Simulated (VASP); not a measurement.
# Si12CN16 (a cell with a defect) in VASP: a series of runs, part 2 of 2

VASP 6.6.1. The steps go on from the part before.

## (3) Single point, PBE

INCAR

```
  ALGO = Normal
  EDIFF = 1E-7
  ENCUT = 520
  GGA = PE
  ISIF = 2
  ISMEAR = -1
  LASPH = T
  LCHARG = F
  LREAL = Auto
  LWAVE = F
  NBANDS = 86
  NELM = 100
  PREC = Accurate
  SIGMA = 0.01
```

KPOINTS

```
Automatic mesh
0
Gamma
  1 1 1
  0.25 0.25 0.25
```

POSCAR

```
Si12CN16
1.0
    7.6633883300      0.0000000000      0.0000000000
   -3.8316941700      6.6366889800      0.0000000000
    0.0000000000      0.0000000000      5.8522780000
Si N C
12 16 1
Direct
    0.2354881137      0.8252680989      0.3747354518
    0.4086751815      0.2286015603      0.1272530537
    0.8283404797      0.5925655767      0.1248204528
    0.1792622548      0.4082679952      0.3745441322
    0.5933433833      0.7628774316      0.3704107427
    0.7726929221      0.1773527948      0.1283088026
    0.2319136940      0.8161037851      0.8737860372
    0.4054919057      0.2282926683      0.6285956331
    0.8271283846      0.5939378834      0.6242871471
    0.1536663762      0.3650494187      0.8817181197
    0.5818771498      0.7458606071      0.8683435109
    0.7606794467      0.1720603535      0.6062786342
    0.3354430794      0.6658077492      0.3729088775
    0.6681716119      0.3308694674      0.1285295038
    0.9719447905      0.6717201337      0.3757762638
    0.3041378952      0.9669785224      0.1221378445
    0.6715004469      0.6973828868      0.1214955059
    0.3269186829      0.2935649606      0.3772286425
    0.0291881531      0.3408614680      0.1390834321
    0.6925050848      0.0229683515      0.3660262067
    0.3260493380      0.6524808841      0.8717105706
    0.6658846274      0.3310100032      0.6240938793
    0.9688619441      0.6664417417      0.8742526207
    0.3103238759      0.9678093058      0.6274842900
    0.6607550975      0.6861058097      0.6179583278
    0.3541332406      0.3153253405      0.8793756400
    0.0244034490      0.3354069801      0.6176113643
    0.7393809862      0.0350616326      0.8654030080
   -0.0367421757      0.0902797049     -0.2203304980
```

Potentials or basis: VASP PAW PBE potentials, release 64 (Si, N, C).

Run with:

```bash
$ cat potpaw_PBE.64/Si/POTCAR potpaw_PBE.64/N/POTCAR potpaw_PBE.64/C/POTCAR > POTCAR
$ mpirun -np 1 vasp_std > vasp.out
```

OUTCAR:

```text
EDIFF = 1E-7
   ENCUT = 520
   GGA = PE
   ISIF = 2
   ISMEAR = -1
   LASPH = T
   LREAL = Auto
   NELM = 100
   PREC = Accurate

 ion  position               nearest neighbor table
   1  0.235  0.825  0.375-  13 1.74  16 1.75  24 1.76  15 1.76   7 2.92   7 2.93   4 3.00   5 3.01
                             2 3.05   8 3.07   3 3.08   9 3.09
   2  0.409  0.229  0.127-  26 1.73  14 1.74  16 1.75  18 1.76   8 2.92   8 2.93  10 3.00   6 3.01
                             3 3.03   1 3.05   4 3.08   7 3.12
   3  0.828  0.593  0.125-  23 1.74  17 1.75  14 1.75  15 1.75   9 2.92   9 2.93   6 2.99   2 3.03
                             7 3.06   5 3.06  11 3.07   1 3.08
   4  0.179  0.408  0.375-  19 1.70  13 1.72  18 1.75  27 1.76  10 2.90   5 2.97  10 2.98   1 3.00
                             6 3.07   2 3.08   8 3.08  12 3.10
   5  0.593  0.763  0.370-  13 1.73  25 1.74  17 1.74  20 1.74  11 2.92  11 2.94   4 2.97   1 3.01
                            12 3.06   3 3.06   9 3.07   6 3.10
   6  0.773  0.177  0.128-  14 1.72  19 1.72  20 1.73  28 1.83  12 2.80  10 2.91   3 2.99   2 3.01
                            12 3.06   4 3.07   5 3.10
   7  0.232  0.816  0.874-  21 1.73  23 1.75  24 1.76  16 1.77   1 2.92   1 2.93  11 2.99   3 3.06
                             9 3.06   8 3.10   2 3.12
   8  0.405  0.228  0.629-  26 1.74  22 1.74  24 1.75  18 1.75   2 2.92   2 2.93  12 2.96  10 3.01
[... 736 lines left out ...]
     77      12.8272      0.00000
     78      12.9960      0.00000
 [bands above 78 left out]

------------------------ aborting loop because EDIFF is reached ----------------------------------------

  FORCE on cell =-STRESS in cart. coord.  units (eV):
  Direction    XX          YY          ZZ          XY          YZ          ZX
  --------------------------------------------------------------------------------------
  -------------------------------------------------------------------------------------
  Total        7.4171150     -3.1374475      7.4924904     -1.3395714      1.3396016      1.4607891
  in kB       39.9253147    -16.8884503     40.3310500     -7.2107296      7.2108919      7.8632276
  external PRESSURE =      21.1226381 kB  Pullay stress =       0.0000000 kB

 VOLUME and BASIS-vectors are now :
 -----------------------------------------------------------------------------
  energy-cutoff  :      520.00
  volume of cell :      297.64
      direct lattice vectors                 reciprocal lattice vectors
     7.663388330  0.000000000  0.000000000     0.130490582  0.075338772  0.000000000
    -3.831694170  6.636688980  0.000000000     0.000000000  0.150677545  0.000000000
     0.000000000  0.000000000  5.852278000     0.000000000  0.000000000  0.170873632

 POSITION                                       TOTAL-FORCE (eV/Angst)
 -----------------------------------------------------------------------------------
     -1.35754      5.47705      2.19306        -0.101103     -0.107080      0.037961
      2.25591      1.51716      0.74472        -0.033607      0.078390     -0.026313
      4.07736      3.93267      0.73048         0.060108     -0.038918     -0.015416
     -0.19060      2.70955      2.19194        -0.056123      0.021978      0.025397
      1.62391      5.06298      2.16775         0.011230     -0.070851      0.015485
      5.24188      1.17704      0.75090         0.053749      0.084092     -0.023966
[... 21 lines left out ...]
      5.53182      0.23269      5.06458        -0.178695      0.046247      0.075011
      7.03589      0.59916      4.56284         0.013397      0.032476     -0.042518
 -----------------------------------------------------------------------------------
    total drift:                                0.003037      0.007900     -0.000928

  FREE ENERGIE OF THE ION-ELECTRON SYSTEM (eV)
  ---------------------------------------------------
  free  energy   TOTEN  =      -231.1316868905 eV

  energy  without entropy=     -231.1316868905  energy(sigma->0) =     -231.13168689
```

OSZICAR:

```text
N       E                     dE             d eps       ncg     rms          rms(c)
DAV:   1     0.621214206838E+03    0.62121E+03   -0.65979E+04  1040   0.143E+03
DAV:   2    -0.208662135145E+03   -0.82988E+03   -0.80157E+03  1324   0.301E+02
DAV:   3    -0.261952817601E+03   -0.53291E+02   -0.52937E+02  1232   0.800E+01
[... 11 lines left out ...]
DAV:  15    -0.231131684000E+03   -0.36020E-05   -0.51468E-06  1240   0.966E-03    0.592E-03
DAV:  16    -0.231131686457E+03   -0.24569E-05   -0.39215E-06  1192   0.673E-03    0.178E-03
DAV:  17    -0.231131686742E+03   -0.28565E-06   -0.36051E-07  1144   0.240E-03    0.123E-03
DAV:  18    -0.231131686888E+03   -0.14618E-06   -0.12814E-07   840   0.125E-03    0.602E-04
DAV:  19    -0.231131686890E+03   -0.21464E-08   -0.45041E-08   872   0.815E-04
   1 F= -.23113169E+03 E0= -.23113169E+03  d E =-.291404E-11
```

stdout:

```text
POSCAR found type information on POSCAR SiN C
 POSCAR found :  3 types and      29 ions
 scaLAPACK will be used
 LDA part: xc-table for (Slater+PW92), standard interpolation
 POSCAR, INCAR and KPOINTS ok, starting setup
 FFT: planning ... GRIDC
 FFT: planning ... GRID_SOFT
 FFT: planning ... GRID
 WAVECAR not read
 entering main loop
```

Wall time 5.5 min (1 thread of Intel Xeon Platinum 8259CL at 2.50GHz (Skylake/Cascade Lake), shared host); peak memory 0.45 GiB.

Results:

| Property | Result |
| --- | --- |
| Free energy | -231.1317 eV |
| Pressure | 2.1 GPa |
| Largest force | 0.199 eV/Å |
| Band gap on the k mesh | 2.09 eV |

Forces in eV/Å, atoms in the order of the input:
```
Si  -0.101 -0.107  0.038
Si  -0.034  0.078 -0.026
Si   0.060 -0.039 -0.015
Si  -0.056  0.022  0.025
Si   0.011 -0.071  0.015
Si   0.054  0.084 -0.024
Si  -0.117 -0.082  0.049
Si  -0.020  0.099 -0.024
Si   0.036 -0.049 -0.009
Si  -0.014  0.017  0.029
Si   0.034 -0.036  0.050
Si   0.137  0.082 -0.018
N   -0.003 -0.033  0.098
N    0.071  0.031 -0.054
N    0.067  0.086 -0.046
N    0.018 -0.071 -0.030
N   -0.031  0.016  0.005
N    0.032 -0.016 -0.032
N   -0.050 -0.078  0.014
N   -0.003  0.062  0.010
N   -0.022  0.018  0.140
N    0.013  0.028 -0.075
N    0.088  0.086 -0.001
N    0.029 -0.137 -0.055
N    0.021  0.034  0.003
N    0.049 -0.027 -0.005
N   -0.105 -0.077 -0.093
N   -0.179  0.046  0.075
C    0.013  0.032 -0.043
```

Levels at points of the mesh, in eV from the valence-band top:
| k point | band 63 | band 64 | band 65 | band 66 | band 67 | band 68 | band 69 | band 70 |
| --- | --- | --- | --- | --- | --- | --- | --- | --- |
| (0.25, 0.25, 0.25) | -2.08 | -1.69 | -1.58 | -0.08 | 2.11 | 3.29 | 3.60 | 3.83 |

Caveat: the k points lie up to 1.07 Å⁻¹ apart.

## (4) Single point, PBE

INCAR

```
SYSTEM = Si12CN16
PREC = Accurate ; ENCUT = 520
EDIFF = 1E-7 ; ISMEAR = -1
SIGMA = 0.01 ; LREAL = Auto
LASPH = .TRUE. ; NELM = 80
ALGO = Normal ; ISIF = 2
LWAVE = .FALSE. ; LCHARG = .TRUE.
GGA = PE ; LELF = .TRUE.
LVHAR = .TRUE. ; NBANDS = 86
```

KPOINTS is that of step 3.

POSCAR

```
Si12CN16
1.0
    7.6633883300      0.0000000000      0.0000000000
   -3.8316941700      6.6366889800      0.0000000000
    0.0000000000      0.0000000000      5.8522780000
Si N C
12 16 1
Direct
    0.2345555331      0.8244938126      0.3754232113
    0.4047882631      0.2276365526      0.1244776820
    0.8263430486      0.5929908742      0.1278042499
    0.1784902442      0.4078809491      0.3742880977
    0.5928969232      0.7623738306      0.3774595123
    0.7602827368      0.1711101731      0.1439506121
    0.2313179624      0.8156922852      0.8759431797
    0.4078297551      0.2281452400      0.6257834983
    0.8277505230      0.5918864078      0.6272829144
    0.1525497553      0.3646997784      0.8669770985
    0.5814848600      0.7461235587      0.8792137011
    0.7712849576      0.1766391349      0.6219514862
    0.3348850842      0.6651761162      0.3708243183
    0.6649464826      0.3303588592      0.1322510653
    0.9709700274      0.6711611789      0.3766089034
    0.3083813254      0.9669312543      0.1235146382
    0.6614293943      0.6869933206      0.1299699023
    0.3260164802      0.2930544140      0.3755684539
    0.0236684083      0.3366714949      0.1307825773
    0.6916776628      0.0221905834      0.3839108463
    0.3256381302      0.6521664663      0.8713960615
    0.6675560583      0.3304400744      0.6276133841
    0.9683047326      0.6658311115      0.8779425721
    0.3034427456      0.9666921291      0.6284380202
    0.6711945787      0.6970106651      0.6268870002
    0.3525822601      0.3142726752      0.8735177994
    0.0280838440      0.3398208062      0.6091496337
    0.7355787375      0.0345164585      0.8828909016
   -0.0390724190      0.0906465561     -0.0282565182
```

Run with:

```bash
$ cat potpaw_PBE.64/Si/POTCAR potpaw_PBE.64/N/POTCAR potpaw_PBE.64/C/POTCAR > POTCAR
$ mpirun -np 1 vasp_std > vasp.out
```

Wall time 5.6 min (1 thread of Intel Xeon Platinum 8259CL at 2.50GHz (Skylake/Cascade Lake), shared host); peak memory 0.46 GiB.

It converged, with:

```
Free energy            : -231.1348 eV
Pressure               : 2.1 GPa
Largest force          : 0.157 eV/Å
Band gap on the k mesh : 2.11 eV
```

Forces in eV/Å, atoms in the order of the input:
```
Si  -0.107 -0.097  0.019
Si  -0.055  0.091 -0.019
Si   0.035 -0.011 -0.023
Si  -0.031  0.008 -0.026
Si   0.028 -0.086  0.035
Si   0.047  0.082  0.007
Si  -0.125 -0.087  0.038
Si  -0.021  0.103 -0.019
Si   0.034 -0.011  0.025
Si   0.015  0.064 -0.036
Si   0.052 -0.086 -0.004
Si   0.094  0.092 -0.068
N   -0.032 -0.003  0.066
N    0.046  0.006 -0.059
N    0.117  0.083 -0.040
N    0.056 -0.105 -0.040
N   -0.040 -0.001  0.009
N    0.038 -0.009 -0.059
N   -0.060 -0.109  0.077
N   -0.040  0.105  0.032
N   -0.038  0.021  0.054
N   -0.012  0.006 -0.076
N    0.079  0.079 -0.067
N    0.027 -0.118 -0.021
N   -0.059  0.012  0.029
N    0.059 -0.037 -0.012
N   -0.076 -0.084  0.096
N   -0.087  0.057  0.058
C    0.056  0.033  0.024
```

Stress tensor (GPa, compression positive):
```
 3.92 -0.72 -1.07
-0.72 -1.59 -0.95
-1.07 -0.95  4.04
```

Levels at points of the mesh, in eV from the valence-band top:
```tsv
k point	band 64	band 65	band 66	band 67	band 68	band 69
(0.25, 0.25, 0.25)	-1.66	-1.56	-0.05	2.16	3.30	3.64
```

Caveat: the k points lie up to 1.07 Å⁻¹ apart.

## (5) Single point, PBE

INCAR

```
PREC     = Accurate       # precision mode
ENCUT    = 520            # plane-wave cutoff, eV
EDIFF    = 1E-7           # SCF threshold, eV
ISMEAR   = -1             # smearing method
SIGMA    = 0.01           # smearing width, eV
LREAL    = Auto         
LASPH    = True           # aspherical terms in the spheres
NELM     = 60             # most SCF steps
ALGO     = Normal         # electronic algorithm
ISIF     = 2              # what is computed and relaxed
LWAVE    = False          # write WAVECAR
LCHARG   = True           # write CHGCAR
GGA      = PE             # functional
LELF     = True           # ELF
LVHAR    = True         
NBANDS   = 86             # bands
```

KPOINTS is that of step 4.

POSCAR

```
Si12CN16
1.0
    7.6633883300      0.0000000000      0.0000000000
   -3.8316941700      6.6366889800      0.0000000000
    0.0000000000      0.0000000000      5.8522780000
Si N C
12 16 1
Direct
    0.2350187149      0.8256889869      0.3770774389
    0.4049963243      0.2280952150      0.1270495011
    0.8272888452      0.5947431034      0.1279233488
    0.1802869353      0.4109641130      0.3754473045
    0.5937900953      0.7637553930      0.3766846004
    0.7662995678      0.1762398394      0.1403916560
    0.2310347547      0.8149786763      0.8775124832
    0.4066539528      0.2285472477      0.6285634414
    0.8279884783      0.5929871073      0.6277309451
    0.1464936947      0.3583435968      0.8679447559
    0.5775751001      0.7421321106      0.8786065870
    0.7706304045      0.1797664473      0.6161171769
    0.3368027507      0.6680032789      0.3729041922
    0.6660352629      0.3309885406      0.1314928990
    0.9712213708      0.6737347514      0.3772823164
    0.3077853228      0.9674009162      0.1249486098
    0.6619499543      0.6878830715      0.1297834792
    0.3264375125      0.2940567210      0.3782908126
    0.0268723183      0.3345546261      0.1345657195
    0.6962674884      0.0243073015      0.3782149447
    0.3230220843      0.6499257405      0.8729643397
    0.6661795675      0.3317265592      0.6275631472
    0.9682466089      0.6632394577      0.8782048631
    0.3050017781      0.9673875059      0.6305146475
    0.6696073376      0.6959691819      0.6262376804
    0.3500751530      0.3128712233      0.8765798549
    0.0270626546      0.3447447977      0.6073149635
    0.7392379653      0.0330536809      0.8759479642
   -0.0481132937      0.0736742375     -0.0727745674
```

Run with:

```bash
$ cat potpaw_PBE.64/Si/POTCAR potpaw_PBE.64/N/POTCAR potpaw_PBE.64/C/POTCAR > POTCAR
$ mpirun -np 1 vasp_std > vasp.out
```

Run time: 5.8 min. Hardware: 1 thread of Intel Xeon Platinum 8259CL at 2.50GHz (Skylake/Cascade Lake), shared host; peak memory 0.46 GiB.

Results (log left out):

* Free energy: -231.0219 eV
* Pressure: 2.5 GPa
* Largest force: 0.620 eV/Å
* Band gap on the k mesh: 1.13 eV

Forces on the atoms (eV/Å):
```
Si  -0.102 -0.101  0.009
Si  -0.070  0.081 -0.045
Si   0.031 -0.006 -0.049
Si  -0.022 -0.040 -0.040
Si   0.024 -0.090  0.016
Si   0.017  0.027  0.010
Si  -0.121 -0.086  0.035
Si  -0.009  0.097 -0.050
Si   0.050 -0.044  0.016
Si   0.022  0.089 -0.169
Si   0.069 -0.109  0.034
Si   0.150  0.088 -0.070
N   -0.044 -0.022  0.033
N    0.059 -0.001 -0.078
N    0.126  0.078 -0.063
N    0.086 -0.094 -0.055
N   -0.112 -0.080  0.013
N    0.047 -0.016 -0.080
N   -0.060 -0.169 -0.047
N   -0.066  0.072  0.062
N   -0.049  0.038  0.052
N    0.003 -0.004 -0.102
N    0.053  0.127 -0.068
N    0.005 -0.127 -0.047
N   -0.029  0.062  0.059
N    0.071 -0.037 -0.039
N   -0.094 -0.014  0.035
N   -0.115  0.082  0.048
C    0.083  0.201  0.581
```

Stress tensor (GPa, compression positive):
```
 4.16 -0.52 -0.54
-0.52 -0.79 -1.31
-0.54 -1.31  4.21
```

Levels at points of the mesh, in eV from the valence-band top:
```tsv
k point	band 63	band 64	band 65	band 66	band 67	band 68	band 69	band 70
(0.25, 0.25, 0.25)	-2.21	-1.85	-1.70	-0.04	1.16	3.15	3.57	3.75
```

Caveat: the k points lie up to 1.07 Å⁻¹ apart.

## (6) Single point, PBE

INCAR

```
PREC = Accurate
ENCUT = 520
EDIFF = 1E-6
ISMEAR = -1
SIGMA = 0.01
LREAL = Auto
LASPH = T
NELM = 60
ALGO = Normal
ISIF = 2
LWAVE = F
LCHARG = T
GGA = PE
LELF = T
LVHAR = T
NBANDS = 86
```

KPOINTS is that of step 5.

POSCAR

```
Si12CN16
1.0
    7.6633883300      0.0000000000      0.0000000000
   -3.8316941700      6.6366889800      0.0000000000
    0.0000000000      0.0000000000      5.8522780000
Si N C
12 16 1
Direct
    0.2349295690      0.8257139993      0.3765419209
    0.4063518120      0.2281948129      0.1281326690
    0.8275387425      0.5930143799      0.1275867278
    0.1800242540      0.4107234810      0.3769460371
    0.5933142481      0.7635837713      0.3745353519
    0.7711031791      0.1799896008      0.1377159458
    0.2306032166      0.8146104204      0.8756496188
    0.4047383634      0.2279971240      0.6296066250
    0.8271720871      0.5948945343      0.6274884754
    0.1465535879      0.3582159729      0.8837228853
    0.5768879573      0.7412382914      0.8723980645
    0.7657778722      0.1764045300      0.6130245351
    0.3363876836      0.6679714860      0.3743890840
    0.6657495032      0.3314893928      0.1322047586
    0.9711865619      0.6737264641      0.3782552709
    0.3046022322      0.9668890646      0.1236176750
    0.6689496394      0.6955606951      0.1254106521
    0.3262317320      0.2938210614      0.3783102922
    0.0274850904      0.3443450502      0.1441930817
    0.6958480603      0.0242902749      0.3746840119
    0.3223778376      0.6494248884      0.8733822966
    0.6658672104      0.3309050653      0.6282642417
    0.9678366753      0.6628528191      0.8773047008
    0.3083643844      0.9675354713      0.6294887222
    0.6605210191      0.6866130105      0.6215801778
    0.3499869370      0.3126559051      0.8798435413
    0.0264351527      0.3342776807      0.6173481506
    0.7407678922      0.0327554901      0.8761579679
   -0.0480610430      0.0723835336     -0.1716574298
```

Potentials or basis: VASP PAW PBE potentials, release 64 (Si, N, C).

Run with:

```bash
$ cat potpaw_PBE.64/Si/POTCAR potpaw_PBE.64/N/POTCAR potpaw_PBE.64/C/POTCAR > POTCAR
$ mpirun -np 1 vasp_std > vasp.out
```

Run time: 4.9 min. Hardware: 1 thread of Intel Xeon Platinum 8259CL at 2.50GHz (Skylake/Cascade Lake), shared host; peak memory 0.46 GiB.

It converged, with:

```yaml
Free_energy: -231.0120 eV
Pressure: 2.6 GPa
Largest_force: 0.674 eV/Å
Band_gap_on_the_k_mesh: 1.08 eV
```

Forces on the atoms (eV/Å):
```
Si  -0.102 -0.105  0.045
Si  -0.027  0.073  0.004
Si   0.085 -0.077 -0.001
Si  -0.046 -0.013  0.058
Si  -0.002 -0.089  0.021
Si   0.097  0.081 -0.050
Si  -0.116 -0.069  0.055
Si  -0.033  0.097  0.003
Si   0.019 -0.046  0.010
Si  -0.012  0.024  0.150
Si   0.052 -0.058  0.015
Si   0.110  0.024 -0.009
N    0.003 -0.049  0.113
N    0.070  0.043 -0.026
N    0.077  0.070 -0.011
N   -0.004 -0.077 -0.018
N   -0.032  0.076 -0.016
N    0.038 -0.021 -0.022
N   -0.124 -0.003  0.084
N   -0.031  0.046  0.030
N   -0.035  0.038  0.152
N    0.028  0.004 -0.056
N    0.055  0.137  0.014
N    0.066 -0.140 -0.032
N   -0.034 -0.049  0.009
N    0.074 -0.019  0.013
N   -0.055 -0.159  0.019
N   -0.207  0.065  0.085
C    0.087  0.194 -0.640
```

Stress tensor (GPa, compression positive):
```
 4.26 -0.52  0.24
-0.52 -0.82  1.03
 0.24  1.03  4.24
```

Levels at points of the mesh, in eV from the valence-band top:
```
           k point  band 64  band 65  band 66  band 67  band 68  band 69
(0.25, 0.25, 0.25)    -1.88    -1.74    -0.07     1.10     3.11     3.57
```

Caveat: the k points lie up to 1.07 Å⁻¹ apart.

## (7) Overview

| cell | gap on the mesh (eV) | pressure (GPa) | largest force (eV/Å) |
| --- | --- | --- | --- |
| as given, atomic positions A | 2.11 | 2.1 | 0.16 |
| as given, atomic positions B | 2.09 | 2.1 | 0.20 |
| as given, atomic positions C | 1.13 | 2.5 | 0.62 |
| as given, atomic positions D | 1.08 | 2.6 | 0.67 |

Alike in all rows: task single point; level PBE; potentials or basis VASP PAW PBE potentials, release 64 (Si, N, C); no spin polarisation; k mesh 1 × 1 × 1, shifted; cutoff (eV) 520; smearing fermi-dirac 0.01 eV.

Caveats: all runs use coarse meshes.

Total energies depend on the potentials used, so only differences within one code and one set of settings carry meaning.
